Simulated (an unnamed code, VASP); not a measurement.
# MnS (Browneite): VASP beside the unnamed code, part 2 of 2

One calculation is typed for both programs; each brings its own data sets and cutoff. How far apart do they land? The cell is taken from a series of VASP runs on this material, whose earlier steps may have relaxed, scaled or displaced it; both programs get it as it stands.

VASP 6.6.1 and the unnamed code.

So far: The starting structure; VASP: relaxation of cell and atoms, PBEsol with D3(BJ).

## (3) the unnamed code: relaxation of cell and atoms, PBEsol with D3(BJ)

Level of this step: the unnamed code beside VASP: Kohn-Sham DFT, plane waves, PBEsol with D3(BJ) (unnamed code).

The unnamed code runs on its default PAW (the set named soft_2) files.

The same cell, functional, mesh and smearing now go to the unnamed code, which takes its cutoff from its data sets.

The input, input.yaml:

```yaml
crystal:
  lattice:
    - [0.0, 2.711013619, 2.711013619]
    - [2.711013619, 0.0, 2.711013619]
    - [5.1774890778, 5.1774890778, 0.2445381602]
  atoms:
    - { symbol: Mn, position: [0.0016789012, 0.0016789012, 0.9974816483], spin: 4.0 }
    - { symbol: Mn, position: [0.0016789012, 0.0016789012, 0.4974816483], spin: -4.0 }
    - { symbol: S, position: [0.7483210988, 0.7483210988, 0.3775183517] }
    - { symbol: S, position: [0.7483210988, 0.7483210988, 0.8775183517] }
hamiltonian:
  xc: pbesol
  pseudopotentials: { kind: paw }
  dispersion: d3bj
magnetization:
  spin_polarized: true
kpoints:
  mp_grid: { grid: [6, 6, 6] }
scf:
  occupations: { method: gaussian, width: 0.03 }
relax:
  f_tol: 0.01
  max_steps: 60
  cell: { stress_tol: 0.05 }
output:
  forces: true
  stress: true
  write_density: true
  write_potential: true
  elf: true
  volumetric_format: npy
```

Run with:

```
> dft run input.yaml --threads 4 --pin off --max-ram 9216MiB --backend cpu --events-out ev --progress --plain --runs-dir out
```

Numbers of over 12 decimals in the logs are rounded to 6 here.

The program printed:

```text
Engine: dft, aarch64-unknown-linux-gnu
Pseudopotentials: kind: paw
Pseudopotential: Mn, paw, valence charge 15, recommended cutoff 420 eV (normal), Mn.paw
Pseudopotential: S, paw, valence charge 6, recommended cutoff 420 eV (normal), S.paw
Functional definition: PBEsol
  exchange = pbesol_x
  correlation = pbesol_c
Crystal: 4 atoms, lattice volume = 74.308 Å³
Basis set: ecut = 420 eV, 1453 PW (Γ), exchange–correlation on 54×54×100 points (8 copies of the dense FFT grid, shifted against one another)
Bands: 30, of which v1, the nominal top of the filled ones, is band 21 counted from 1 (20 counted from 0)
Symmetry: 6 space group operations
Space group: R3m (ITA 160), of the structure as read, at distance tolerance 4.2e-5 Å
Magnetic group: BNS 160.68 (UNI 1298), of the structure as read, at distance tolerance 4.2e-5 Å
k-points: 32 of 216 (time reversal used)
Non-local potential: Mn, projectors of the file, l = 0: 3, l = 1: 2, l = 2: 3, l = 3: 1
Non-local potential: S, projectors of the file, l = 0: 2, l = 1: 2, l = 2: 2
PAW form: soft (Blöchl's): semilocal exchange-correlation on the pseudo side does not see the compensation charge
PAW frozen core: Mn, regenerated for the run's functional, and the local potential with it (the file was generated under x = pbe(κ = 0.804, μ = 0.219515), c = pbe(β = 0.066725))
PAW frozen core: S, regenerated for the run's functional, and the local potential with it (the file was generated under x = pbe(κ = 0.804, μ = 0.219515), c = pbe(β = 0.066725))
PAW one-centre angular grid: Mn, 590 points (default); XC on 64 Gauss nodes
PAW one-centre angular grid: S, 110 points (default); XC on 64 Gauss nodes
Initial density: superposition of atomic densities (chi_scale 0.1, normalization cell, long waves kept (reshape's long-wave potential 0.00 eV rms))
Starting moments: Σ|m| = 8 μB on 2 of 4 sites
Starting magnetic order: antiferromagnet; a translation exchanges its spin sublattices: spin-degenerate at every k-point
Initial wavefunctions: pseudopotential atomic-orbital guess
Functional: x = pbesol(κ = 0.804, μ = 0.123457), c = pbesol(β = 0.046)
SCF iter   1: F=—  HF=-9509.352936 eV  |F-HF|=—  |Δ(HF+E_count)|=         —  Δρ=4.22e-2 (↑4.22e-2 ↓4.22e-2)  dr2=3.68e0  dr2_m=3.66e-1  M=0.000 μB ∫|m|=8.345 μB  β_m=0.30  ethr=3.10e-3  ⟨swp⟩=5.7  Hψ=4016  notcnv=0
Mixer restart at iter 1: flushing history
preconditioner: auto → Resta (q_TF=auto, 2.481 Å⁻¹)  ε∞=8.2  [insulator: Δε(μ)=0.308 eV  Ē_g=8.209 eV  σ=0.030 eV  W_gap=1.00  n_scr=22 (ndim 8)  ℏωp=22.0 eV  f_vac=0.000  D(μ)=0.00/eV (n_scr^D=0)  ε∞_Penn≈8.2]
spin=Collinear: Resta preconditioning applied to the charge; magnetization (m = ρ↑ − ρ↓) channel mixes plain (no charge-response kernel on spin).
SCF iter   2: F=—  HF=-9510.065449 eV  |F-HF|=—  |Δ(HF+E_count)|=   7.13e-1  Δρ=2.04e-2 (↑2.04e-2 ↓2.04e-2)  dr2=1.09e0  dr2_m=8.33e-2  M=0.000 μB ∫|m|=8.325 μB  β_m=0.42  ethr=3.10e-3  ⟨swp⟩=3.1  Hψ=1930  notcnv=0  defer=118
SCF iter   3: F=—  HF=-9510.575569 eV  |F-HF|=—  |Δ(HF+E_count)|=   5.10e-1  Δρ=8.15e-3 (↑8.15e-3 ↓8.15e-3)  dr2=2.51e-1  dr2_m=6.31e-3  M=0.000 μB ∫|m|=8.308 μB  β_m=0.64  ethr=2.59e-3  ⟨swp⟩=2.0  Hψ=1306  notcnv=0  defer=118
SCF iter   4: F=—  HF=-9510.614987 eV  |F-HF|=—  |Δ(HF+E_count)|=         —  Δρ=5.47e-3 (↑5.47e-3 ↓5.47e-3)  dr2=2.18e-2  dr2_m=1.18e-2  M=0.000 μB ∫|m|=8.260 μB  β_m=0.64  ethr=5.98e-4  ⟨swp⟩=2.4  Hψ=1744  notcnv=0  defer=111
Mixer restart at iter 4: flushing history
SCF iter   5: F=—  HF=-9510.626066 eV  |F-HF|=—  |Δ(HF+E_count)|=   1.11e-2  Δρ=9.90e-4 (↑9.90e-4 ↓9.90e-4)  dr2=3.56e-3  dr2_m=7.55e-5  M=0.000 μB ∫|m|=8.279 μB  β_m=0.65  ethr=5.18e-5  ⟨swp⟩=2.3  Hψ=1735  notcnv=0  defer=111
SCF iter   6: F=—  HF=-9510.626718 eV  |F-HF|=—  |Δ(HF+E_count)|=   6.52e-4  Δρ=1.28e-3 (↑1.28e-3 ↓1.28e-3)  dr2=2.94e-3  dr2_m=2.09e-4  M=0.000 μB ∫|m|=8.278 μB  β_m=0.69  ethr=8.49e-6  ⟨swp⟩=2.0  Hψ=1649  notcnv=0  defer=111
SCF iter   7: F=—  HF=-9510.627757 eV  |F-HF|=—  |Δ(HF+E_count)|=   1.04e-3  Δρ=3.86e-4 (↑3.86e-4 ↓3.86e-4)  dr2=1.84e-4  dr2_m=5.92e-5  M=0.000 μB ∫|m|=8.285 μB  β_m=0.84  ethr=6.99e-6  ⟨swp⟩=2.8  Hψ=1739  notcnv=0  defer=111
SCF iter   8: F=—  HF=-9510.627856 eV  |F-HF|=—  |Δ(HF+E_count)|=   9.87e-5  Δρ=1.18e-4 (↑1.18e-4 ↓1.18e-4)  dr2=2.96e-5  dr2_m=2.76e-6  M=0.000 μB ∫|m|=8.285 μB  β_m=0.92  ethr=4.38e-7  ⟨swp⟩=2.1  Hψ=1289  notcnv=0  defer=111
SCF iter   9: F=—  HF=-9510.627866 eV  |F-HF|=—  |Δ(HF+E_count)|=   1.02e-5  Δρ=1.40e-5 (↑1.40e-5 ↓1.40e-5)  dr2=3.24e-7  dr2_m=8.66e-8  M=0.000 μB ∫|m|=8.285 μB  β_m=0.91  ethr=7.05e-8  ⟨swp⟩=2.0  Hψ=1312  notcnv=0  defer=111
SCF iter  10: F=—  HF=-9510.627866 eV  |F-HF|=—  |Δ(HF+E_count)|=   1.66e-7  Δρ=2.82e-6 (↑2.82e-6 ↓2.82e-6)  dr2=1.94e-8  dr2_m=3.29e-10  M=0.000 μB ∫|m|=8.285 μB  β_m=0.95  ethr=7.71e-10  ⟨swp⟩=2.0  Hψ=1376  notcnv=0  defer=111
SCF iter  11: F=-9510.627866 eV  HF=-9510.627866 eV  |F-HF|=1.93e-10  |Δ(HF+E_count)|=   1.53e-8  Δρ=7.84e-7 (↑7.84e-7 ↓7.84e-7)  dr2=1.70e-9  dr2_m=7.69e-12  M=0.000 μB ∫|m|=8.285 μB  ethr=4.62e-11  ⟨swp⟩=4.9  Hψ=4805  notcnv=0
SCF 1 converged in 11 iterations: F = -9510.627866 eV  dr2 = 1.70e-9
  greatest PAW one-centre occupation: 1.003 electrons in one spin orbital (limit 2), on the Mn atom at site 1 (counted from 0), in its partial waves of l = 1
relax step   1: F+E_penalty+E_count = -9510.62786600 eV  Δ(F+E_penalty+E_count) = +0.000e0 eV  max|allowed force component| = 1.542e-3 eV/Å  Δτ_max = 0.0000 Å  P = -0.112 GPa  Ω = 74.308 Å³  (11 SCF iters, dr2 threshold 1.00e-7 eV, accepted)
[...]
relax step   2: F+E_penalty+E_count = -9510.62794032 eV  Δ(F+E_penalty+E_count) = -7.432e-5 eV  max|allowed force component| = 1.151e-5 eV/Å  Δτ_max = 0.0006 Å  P = -0.073 GPa  Ω = 74.246 Å³  energy of the carried Pulay correction = +1.009e-5 eV  (6 SCF iters, dr2 threshold 1.01e-7 eV, accepted)
[...]
relax step   3: F+E_penalty+E_count = -9510.62801741 eV  Δ(F+E_penalty+E_count) = -7.709e-5 eV  max|allowed force component| = 1.421e-3 eV/Å  Δτ_max = 0.0020 Å  P = +0.007 GPa  Ω = 74.117 Å³  energy of the carried Pulay correction = +3.119e-5 eV  (7 SCF iters, dr2 threshold 3.92e-8 eV, accepted)
[...]
relax step   4: F+E_penalty+E_count = -9510.62798674 eV  Δ(F+E_penalty+E_count) = +3.067e-5 eV  max|allowed force component| = 1.417e-3 eV/Å  Δτ_max = 0.0000 Å  P = +0.007 GPa  Ω = 74.117 Å³  stress off target by 1.61e-2 GPa  SCF on the basis re-selected at this cell (its energy is not comparable with the rows above)  (6 SCF iters)
basis re-selected at this cell: Δ(F+E_penalty+E_count) = +3.067e-5 eV, ΔP = -0.000 GPa vs the last step (what re-selecting the basis moved, of the pressure what is left beyond the Pulay correction that the steps carried, after the strain that the cell walked since its last selection, with what the two solves' SCF thresholds leave and, on support functions, any second-order correction that the steps lacked; it is no m [...]
SCF converged after 6 iterations
Magnetization: 0.0000 μB (21.0000 up, 21.0000 down)
Absolute magnetization: 8.2711 μB (∫|ρ↑−ρ↓|, with the PAW one-centre terms)
Spin contamination: 4.1375 ħ² per cell (⟨S²⟩ above its minimum at these occupations)
Per-site moments (μB) at R_I (Å): [(3.487032, 0.914371), (-3.487032, 0.914371), (-0.036542, 0.914371), (0.036542, 0.914371)]
Free energy (F): -9510.627987 eV
Harris-Foulkes:  -9510.627987 eV  (|F-HF|=2.18e-11)
Internal energy: -9510.627987 eV  (E = F + TS)
E sigma→0 (E₀):  -9510.627987 eV
Fermi energy:    9.297325 eV
--- Per-component energies (eV) ---
  E_band       = -634.006305
  E_kinetic    = 821.336829
  E_local      = -5282.453936  (includes V_loc(G=0)·N_el)
  E_nonlocal   = 557.137653
  E_hartree    = 2174.915191
  E_xc         = -415.958739
  E_vxc        = -462.246717  (∫ρ·V_xc dr)
  E_paw        = -3717.728429  (= ΣΔE_a)
  E_vpaw       = -617.610878  (= ΣTr[D̂ρ^β])
  E_aug_tail   = -0.000016  (compensation charges beyond the density's cutoff)
  E_ewald      = -3646.979878
  E_disp       = -1.359860  (pairwise vdW)
  E_core_change = 0.463199  (= ΣΔE_core)
  E_smearing   = -0.000000  (= −TS)
  E_closure    = 0.000000  (closes the sum)
  Σ components = -9510.627987   (vs F -9510.627987, Δ=0.00e0)
--- Forces (eV/Å), atoms counted from 1 ---
  atom   1  Mn     0.00141702     0.00141702    -0.00141702
  atom   2  Mn     0.00141702     0.00141702    -0.00141702
  atom   3  S     -0.00141700    -0.00141700     0.00141700
  atom   4  S     -0.00141700    -0.00141700     0.00141700
  max |Σ_I F_I| component: 4.26e-8 eV/Å
--- Stress (GPa, compression-positive) ---
        0.006975      -0.009105       0.009105
       -0.009105       0.006975       0.009105
        0.009105       0.009105       0.006975
  P = ⅓ Tr σ = 0.0070 GPa (0.070 kbar)
--- Band table (eV; the first three rows and the last of 64) ---
  k-point 0 ↑: bands = [... 17 lower, 6.8380, 8.3066, 9.1786, 9.1786, 10.2792, 10.2792, 11.2662, 12.0664, ... 5 higher]
  k-point 1 ↑: bands = [... 17 lower, 6.7982, 8.3740, 9.1357, 9.1357, 10.3584, 10.3584, 11.3241, 12.1212, ... 5 higher]
  k-point 2 ↑: bands = [... 17 lower, 6.7172, 8.5542, 9.0617, 9.0617, 10.5070, 10.5070, 11.2175, 12.1887, ... 5 higher]
  k-point 31 ↓: bands = [... 17 lower, 7.0491, 7.3475, 7.5508, 7.6491, 9.4266, 10.0801, 10.6468, 10.7899, ... 5 higher]
--- Relaxed structure (3 steps of the walk, 3 accepted, 1 SCFs on fresh bases) ---
  F+E_penalty+E_count = -9510.62798674 eV   max|allowed force component| = 1.417e-3 eV/Å   (the final SCF, on the basis selected at the relaxed cell)
  cell:  # Å, volume = 74.1168 Å³
    - [1.3010426069826053e-18, 2.711770, 2.711770]
    - [2.711770, 0.0, 2.711770]
    - [5.167463, 5.167463, 0.256077]
  atoms:
    - { symbol: Mn, position: [0.00197756, 0.00197756, 0.997034] }
    - { symbol: Mn, position: [0.00197756, 0.00197756, 0.497034] }
    - { symbol: S, position: [0.748022, 0.748022, 0.377966] }
    - { symbol: S, position: [0.748022, 0.748022, 0.877966] }
```

Run time: 8.4 s. Hardware: 4 threads of Arm Neoverse V2, shared host; peak memory 0.45 GiB.

## (4) Side by side

Known differences besides the potentials themselves: both relaxations stop at a tolerance, which leaves soft axes loose, and VASP keeps its plane-wave basis; the data sets hold 42 valence electrons in the unnamed code (default PAW (the set named soft_2) files) and 38 in VASP; the cutoff is 420 eV in the unnamed code and 450 eV in VASP; the unnamed code makes its cores anew for this functional, VASP keeps those of its PBE data sets; VASP leaves aspherical gradient terms in its spheres out (LASPH is not set), the unnamed code keeps them; the unnamed code adds a Pulay correction to the stress that steers its cell, VASP none; site moments are counted in spheres of each program's own size. Total energies have different zeros and are not compared.

The two programs side by side:

| quantity | unnamed code | VASP | difference |
| --- | --- | --- | --- |
| volume (Å³) | 74.12 | 73.98 | +0.18 % |
| edge a after relaxation, in the typed setting (Å) | 3.835 | 3.834 | +0.01 % |
| edge c after relaxation, in the typed setting (Å) | 7.312 | 7.305 | +0.10 % |
| moment on Mn1 (μB) | 3.49 | 3.76 | -0.27 |
| moment on Mn2 (μB) | -3.49 | -3.76 | +0.27 |

The walks stopped with 0.01 GPa left in the unnamed code and 0.03 GPa in VASP; each walk ends within a tolerance, so the volume difference is uncertain by about these residues over the bulk modulus, most in soft cells.

## (5) the unnamed code: relaxation of cell and atoms, LDA, DFT+U

The relaxed volume is the usual yardstick between codes: its relative difference is about their pressure difference at one cell divided by the bulk modulus. The cell compared in this pair holds 84.45 Å³, against 74.31 Å³ for the pair before.

The cell is taken from a series of VASP runs on this material, whose earlier steps may have relaxed, scaled or displaced it; both programs get it as it stands.

input.yaml, the sections that differ from step 3:

```yaml
crystal:
  lattice:
    - [0.0, 2.7858226551, 2.7858226551]
    - [2.7858226551, 0.0, 2.7858226551]
    - [5.4845957474, 5.4845957474, 0.0870495629]
  atoms:
    - { symbol: Mn, position: [0.0003387759, 0.0003387759, 0.9994918362], spin: 4.0 }
    - { symbol: Mn, position: [0.0003387759, 0.0003387759, 0.4994918362], spin: -4.0 }
    - { symbol: S, position: [0.7496612241, 0.7496612241, 0.3755081638] }
    - { symbol: S, position: [0.7496612241, 0.7496612241, 0.8755081638] }
hamiltonian:
  xc: lda
  pseudopotentials: { kind: paw }
  hubbard: { sites: [{ species: Mn, l: d, u_eff: 3.9 }] }
# magnetization, kpoints, scf, relax, output: as in step 3
```

The program printed:

```text
Mn: projections on atomic orbitals take those of the free atom [Ne] 3s2 3p6 3d5 4s2, of charge +0.00 (hamiltonian.pseudopotentials.projection_atoms); the dataset's partial waves leave at most 9.0e-7 of an orbital's norm unspanned inside its sphere
[...]
cell:  # Å, volume = 85.0824 Å³
    - [-1.2829295568603238e-11, 2.792217, 2.792217]
    - [2.792217, -1.2829294159140414e-11, 2.792217]
    - [5.499121, 5.499121, 0.085312]
  atoms:
    - { symbol: Mn, position: [0.00040606, 0.00040606, 0.999391] }
    - { symbol: Mn, position: [0.00040606, 0.00040606, 0.499391] }
    - { symbol: S, position: [0.749594, 0.749594, 0.375609] }
    - { symbol: S, position: [0.749594, 0.749594, 0.875609] }
[key lines of the parts left out:]
SCF converged after 6 iterations
Magnetization: 0.0000 μB (21.0000 up, 21.0000 down)
Free energy (F): -9420.697854 eV
Fermi energy:    7.769881 eV
P = ⅓ Tr σ = 0.0010 GPa (0.010 kbar)
```

It took 12 s on 4 threads; peak memory 0.48 GiB; 45 s of CPU time.

## (6) VASP: relaxation of cell and atoms, LDA, DFT+U

The same cell, functional (in two slightly different forms), mesh and smearing now go to VASP, with its own data sets and cutoff.

The input, INCAR:

```
SYSTEM = MnS
PREC = Accurate
ENCUT = 450
EDIFF = 1E-06
NELM = 100
ISMEAR = 0
SIGMA = 0.03
LREAL = .FALSE.
ALGO = Normal
GGA = CA
NBANDS = 27
ISPIN = 2
MAGMOM = 4 -4 0 0
LDAU = .TRUE.
LDAUTYPE = 2
LDAUL = 2 -1
LDAUU = 3.9 0
LDAUJ = 0 0
LDAUPRINT = 1
LASPH = .TRUE.
LMAXMIX = 4
LORBIT = 11
LWAVE = .FALSE.
LCHARG = .FALSE.
KPAR = 4
IBRION = 2
NSW = 50
ISIF = 3
EDIFFG = -0.004
```

The input, POSCAR:

```
MnS
1.0
    0.0000000000      2.7858226551      2.7858226551
    2.7858226551      0.0000000000      2.7858226551
    5.4845957474      5.4845957474      0.0870495629
Mn S
2 2
Direct
    0.0003387759      0.0003387759      0.9994918362
    0.0003387759      0.0003387759      0.4994918362
    0.7496612241      0.7496612241      0.3755081638
    0.7496612241      0.7496612241      0.8755081638
```

The input, KPOINTS:

```
Automatic mesh
0
Gamma
6 6 6
0 0 0
```

Potentials, in the order of the species: Mn_pv and S (LDA family, release 64).

Run with:

```
> mpirun -np 4 vasp_std
```

The program printed:

```text
[banner, memory and clock lines left out]
running    4 mpi-ranks, on    1 nodes
[...]
LDA part: xc-table for (Slater(with rela. corr.)+CA(PZ))
 , standard interpolation
 POSCAR, INCAR and KPOINTS ok, starting setup
[...]
entering main loop
       N       E                     dE             d eps       ncg     rms          rms(c)
DAV:   1     0.341317625382E+03    0.34132E+03   -0.19696E+04  3896   0.131E+03
DAV:   2    -0.146632732258E+00   -0.34146E+03   -0.33004E+03  3507   0.376E+02
DAV:   3    -0.262980954850E+02   -0.26151E+02   -0.25833E+02  4019   0.108E+02
DAV:   4    -0.270270953721E+02   -0.72900E+00   -0.72687E+00  4087   0.181E+01
[...]
DAV:  14    -0.274036208999E+02   -0.11342E-05   -0.39453E-06  3805   0.201E-02    0.208E-02
DAV:  15    -0.274036191193E+02    0.17807E-05   -0.12933E-05  4378   0.190E-02    0.514E-03
DAV:  16    -0.274036195557E+02   -0.43648E-06   -0.83729E-07  1977   0.713E-03
   1 F= -.27403620E+02 E0= -.27403620E+02  d E =-.274036E+02  mag=     0.0000
[...]
DAV:   2    -0.274036709277E+02    0.12702E-02   -0.47053E-03  3796   0.994E-01    0.328E-01
DAV:   3    -0.274036990188E+02   -0.28091E-04   -0.21307E-04  3821   0.101E-01    0.758E-02
DAV:   4    -0.274036596960E+02    0.39323E-04   -0.83495E-05  4228   0.556E-02    0.427E-02
DAV:   5    -0.274036484957E+02    0.11200E-04   -0.16285E-05  4306   0.366E-02    0.262E-02
DAV:   6    -0.274036469043E+02    0.15914E-05   -0.33139E-06  3217   0.142E-02    0.761E-03
DAV:   7    -0.274036470294E+02   -0.12500E-06   -0.63862E-07  1926   0.837E-03
   2 F= -.27403647E+02 E0= -.27403647E+02  d E =-.274736E-04  mag=     0.0000
 trial-energy change:   -0.000027  1 .order   -0.000039   -0.000082    0.000004
 step:   0.8483(harm=  0.9512)  dis= 0.00005  next Energy=   -27.403647 (dE=-0.278E-04)
[...]
N       E                     dE             d eps       ncg     rms          rms(c)
DAV:   1    -0.274036792443E+02   -0.32340E-04   -0.58266E-04  3847   0.301E-01    0.561E-02
DAV:   2    -0.274036498475E+02    0.29397E-04   -0.10929E-04  3796   0.151E-01    0.504E-02
DAV:   3    -0.274036504594E+02   -0.61191E-06   -0.47994E-06  3271   0.153E-02
   3 F= -.27403650E+02 E0= -.27403650E+02  d E =-.309036E-04  mag=     0.0000
[...]
reached required accuracy - stopping structural energy minimisation
```

From OUTCAR (step 6):

```text
  Total        0.0006865      0.0006865      0.0006865      0.0037721     -0.0037721     -0.0037721
  in kB        0.0130420      0.0130420      0.0130420      0.0716563     -0.0716563     -0.0716563
  external PRESSURE =       0.0130420 kB  Pullay stress =       0.0000000 kB

 POSITION                                       TOTAL-FORCE (eV/Angst)
 -----------------------------------------------------------------------------------
      5.47963      5.47963      0.09026        -0.001621     -0.001621      0.001621
      2.73892      2.73892      0.04603        -0.001621     -0.001621      0.001621
      4.14604      4.14604      4.20880         0.001621      0.001621     -0.001621
      6.88675      6.88675      4.25303         0.001621      0.001621     -0.001621
 -----------------------------------------------------------------------------------
    total drift:                                0.001295      0.001295     -0.001282

  FREE ENERGIE OF THE ION-ELECTRON SYSTEM (eV)
  ---------------------------------------------------
  free  energy   TOTEN  =       -27.4036504594 eV

  energy  without entropy=      -27.4036504594  energy(sigma->0) =      -27.40365046

 magnetization (x)
# of ion       s       p       d       tot
------------------------------------------
    1        0.027   0.045   4.334   4.407
    2       -0.027  -0.045  -4.334  -4.407
    3       -0.003  -0.021   0.000  -0.024
    4        0.003   0.021   0.000   0.024
--------------------------------------------------
tot          0.000   0.000  -0.000  -0.000

[... 2 parts as in an earlier step ...]

[... 2 further parts left out ...]
[key lines of the parts left out:]
E-fermi :   4.1381
```

## (7) Differences

What differs besides the data sets and the points named for the pairs above, as far as they apply: U acts on the PAW sphere in VASP and on atomic orbitals in the unnamed code, so only states and trends compare; the two LDA forms differ slightly; VASP's log shows a relativistic correction to its local exchange, the unnamed code's none. Total energies have different zeros and are not compared.

Compared:

| quantity | unnamed code | VASP | difference |
| --- | --- | --- | --- |
| volume (Å³) | 85.08 | 84.34 | +0.88 % |
| edge a after relaxation, in the typed setting (Å) | 3.949 | 3.938 | +0.26 % |
| edge c after relaxation, in the typed setting (Å) | 7.777 | 7.752 | +0.32 % |
| moment on Mn1 (μB) | 4.19 | 4.41 | -0.22 |
| moment on Mn2 (μB) | -4.19 | -4.41 | +0.22 |

VASP's last cycles still show a density residual of 5e-03, so its state may not be settled. The walks stopped with 0.00 GPa left in the unnamed code and 0.00 GPa in VASP; each walk ends within a tolerance, so the volume difference is uncertain by about these residues over the bulk modulus, most in soft cells.

## (8) Summary of results

```yaml
difference_in_volume_relaxation_of_cell_and_atoms_pbesol_with_d3_bj: 0.18 %
difference_in_volume_relaxation_of_cell_and_atoms_lda_dft_u: 0.88 %
```

What this shows: The difference in volume is 0.88 % (relaxation of cell and atoms, LDA, DFT+U). How closely two codes agree says nothing of how well the functional describes the real material.

[Lines on the potential files, build, host, timing and source positions are cut from VASP's logs without a mark.]

[Logs are printed without paths, hosts, clocks, repeated set-up lines and the standing remarks that a program may print on its own settings, such as how far it seeks lower states.]

[Hosts, paths, dates, database ids (printed as entryN), source tags and the programs' standing remarks are cut or masked in the printed files.]
